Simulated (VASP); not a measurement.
# Na7Mg8Sb8 (a cell with a defect) in VASP: notebook, part 2 of 2

VASP 6.6.1. Earlier steps stand in the parts before.

### Step 4. Single point, PBE

Input file INCAR:

```
ALGO = Fast ; EDIFF = 1E-6
ENCUT = 520 ; GGA = PE
ISIF = 2 ; ISMEAR = -1
LASPH = T ; LCHARG = F
LREAL = Auto ; LWAVE = F
NBANDS = 70 ; NELM = 100
PREC = Accurate ; SIGMA = 0.1
```

Input file KPOINTS:

```
k-points
0
Gamma
  2 2 2
```

Input file POSCAR:

```
Na7Mg8Sb8
1.0
    9.2809300000      0.0000000000      0.0000000000
    0.0000000000      9.2809300000      0.0000000000
    0.0000000000      0.0000000000      7.6194180000
Mg Na Sb
8 7 8
Direct
   -0.0034623685      0.0002897339     -0.0102812315
    0.2502490591      0.2536160708      0.0062118918
    0.0035189361      0.5003090208      0.0061915490
    0.2501931380      0.7470706061      0.0063853958
    0.5038910971      0.0003355267     -0.0099452478
    0.7502653290      0.2465617131     -0.0102087850
    0.4969890948      0.5003252907      0.0062506086
    0.7502131791      0.7540889760     -0.0102938308
    0.2502361294      0.0006426080      0.6419335440
   -0.0086237047      0.2415609212      0.3626480395
    0.2502848314      0.5003953268      0.6477020948
   -0.0083521802      0.7589354731      0.3627548718
    0.5087605445      0.2421444834      0.3625786116
    0.7501827942      0.5004333617      0.6419191072
    0.5089619252      0.7591048526      0.3629757548
    0.2501973401      0.0003958655      0.2256748481
    0.0049430391      0.2550035395      0.7732112873
    0.2502339744      0.5003005087      0.2408073688
    0.0049687908      0.7455690324      0.7732500041
    0.7502873096      0.0002756189      0.2246386798
    0.4956209130      0.2549671208      0.7732750717
    0.7502644670      0.5003675278      0.2255718219
    0.4954174851      0.7457328091      0.7733987032
```

Potentials or basis: VASP PAW PBE potentials, release 64 (Mg, Na_pv, Sb).

Started as:

```
> cat potpaw_PBE.64/Mg/POTCAR potpaw_PBE.64/Na_pv/POTCAR potpaw_PBE.64/Sb/POTCAR > POTCAR
> mpirun -np 1 vasp_std > vasp.out
```

OUTCAR:

```text
EDIFF = 1E-6
   ENCUT = 520
   GGA = PE
   ISIF = 2
   ISMEAR = -1
   LASPH = T
   LREAL = Auto
   NELM = 100
   PREC = Accurate

 ion  position               nearest neighbor table
   1  0.997  0.000  0.990-  19 2.88  17 2.88  20 2.90  16 2.96   8 3.23   6 3.23   4 3.33   2 3.33

   2  0.250  0.254  0.006-  16 2.88  17 2.89  21 2.89  18 2.90   3 3.24   7 3.24   5 3.33   1 3.33

   3  0.004  0.500  0.006-  22 2.88  19 2.89  17 2.89  18 2.90   2 3.24   4 3.24   6 3.33   8 3.33
[... 11 lines left out ...]
   9  0.250  0.001  0.642-  16 3.17
  10  0.991  0.242  0.363-  17 3.13
  11  0.250  0.500  0.648-  18 3.10
  12  0.992  0.759  0.363-  19 3.13
  13  0.509  0.242  0.363-  21 3.13
  14  0.750  0.500  0.642-  22 3.17
  15  0.509  0.759  0.363-  23 3.13
  16  0.250  0.000  0.226-   2 2.88   4 2.88   5 2.96   1 2.96   9 3.17
  17  0.005  0.255  0.773-   1 2.88   6 2.88   3 2.89   2 2.89  10 3.13
  18  0.250  0.500  0.241-   4 2.90   2 2.90   3 2.90   7 2.90  11 3.10
  19  0.005  0.746  0.773-   1 2.88   8 2.88   3 2.89   4 2.89  12 3.13
  20  0.750  0.000  0.225-   5 2.90   8 2.90   6 2.90   1 2.90
  21  0.496  0.255  0.773-   6 2.88   5 2.88   2 2.89   7 2.89  13 3.13
[... 222 lines left out ...]
  band No.  band energies     occupation
      1     -21.4645      2.00000
      2     -21.4630      2.00000
      3     -21.4584      2.00000
      4     -21.4569      2.00000
      5     -21.4563      2.00000
      6     -21.4549      2.00000
[... 525 lines left out ...]
     63       6.4499      0.00000
     64       6.4502      0.00000
 [bands above 64 left out]

------------------------ aborting loop because EDIFF is reached ----------------------------------------

  FORCE on cell =-STRESS in cart. coord.  units (eV):
  Direction    XX          YY          ZZ          XY          YZ          ZX
  --------------------------------------------------------------------------------------
  -------------------------------------------------------------------------------------
  Total        1.3962988      1.4052391      3.3964331      0.0045575     -0.0021437     -0.0022368
  in kB        3.4086637      3.4304888      8.2914189      0.0111259     -0.0052332     -0.0054606
  external PRESSURE =       5.0435238 kB  Pullay stress =       0.0000000 kB

 VOLUME and BASIS-vectors are now :
 -----------------------------------------------------------------------------
  energy-cutoff  :      520.00
  volume of cell :      656.30
      direct lattice vectors                 reciprocal lattice vectors
     9.280930000  0.000000000  0.000000000     0.107747823  0.000000000  0.000000000
     0.000000000  9.280930000  0.000000000     0.000000000  0.107747823  0.000000000
     0.000000000  0.000000000  7.619418000     0.000000000  0.000000000  0.131243620

 POSITION                                       TOTAL-FORCE (eV/Angst)
 -----------------------------------------------------------------------------------
      9.24880      0.00269      7.54108         0.002569      0.000676     -0.000293
      2.32254      2.35379      0.04733        -0.000418      0.007521     -0.001149
      0.03266      4.64333      0.04718         0.007981     -0.000571     -0.000224
      2.32203      6.93351      0.04865         0.000089     -0.007629     -0.000734
      4.67658      0.00311      7.54364        -0.002231      0.001313     -0.002928
      6.96316      2.28832      7.54163         0.000364      0.004278     -0.000242
[... 15 lines left out ...]
      6.96315      4.64388      1.71873        -0.000472     -0.001439      0.018767
      4.59793      6.92109      5.89285         0.003402      0.008904     -0.022404
 -----------------------------------------------------------------------------------
    total drift:                                0.003010      0.001964     -0.006702

  FREE ENERGIE OF THE ION-ELECTRON SYSTEM (eV)
  ---------------------------------------------------
  free  energy   TOTEN  =       -65.1313828555 eV

  energy  without entropy=      -64.9353680798  energy(sigma->0) =      -65.03337547
```

Wall time 7.6 min (1 thread of Intel Xeon 6975P-C (Granite Rapids), shared host); peak memory 0.71 GiB.

What came out:

```yaml
Free_energy: -65.1314 eV
Pressure: 0.5 GPa
Largest_force: 0.028 eV/Å
Band_gap_on_the_k_mesh: none (metal or under the smearing width)
```

Forces in eV/Å, atoms in the order of the input:
```
Mg   0.003  0.001  0.000
Mg   0.000  0.008 -0.001
Mg   0.008 -0.001  0.000
Mg   0.000 -0.008 -0.001
Mg  -0.002  0.001 -0.003
Mg   0.000  0.004  0.000
Mg  -0.009  0.001 -0.002
Mg   0.001 -0.004  0.000
Na   0.000 -0.002  0.014
Na  -0.007 -0.007 -0.003
Na   0.000 -0.001  0.012
Na  -0.008  0.008 -0.004
Na   0.009 -0.010 -0.002
Na   0.000 -0.001  0.014
Na   0.007  0.008 -0.006
Sb   0.000 -0.001  0.019
Sb  -0.001 -0.009 -0.022
Sb   0.000  0.002  0.006
Sb  -0.001  0.011 -0.022
Sb  -0.002  0.000  0.028
Sb   0.000 -0.009 -0.022
Sb   0.000 -0.001  0.019
Sb   0.003  0.009 -0.022
```

Stress tensor (GPa, compression positive):
```
0.34 0.00 0.00
0.00 0.34 0.00
0.00 0.00 0.83
```

Caveat: the k mesh is coarse (spacing up to 0.41 Å⁻¹), so the values aren't converged. Spin-orbit coupling is left out, which matters for the levels of Sb.
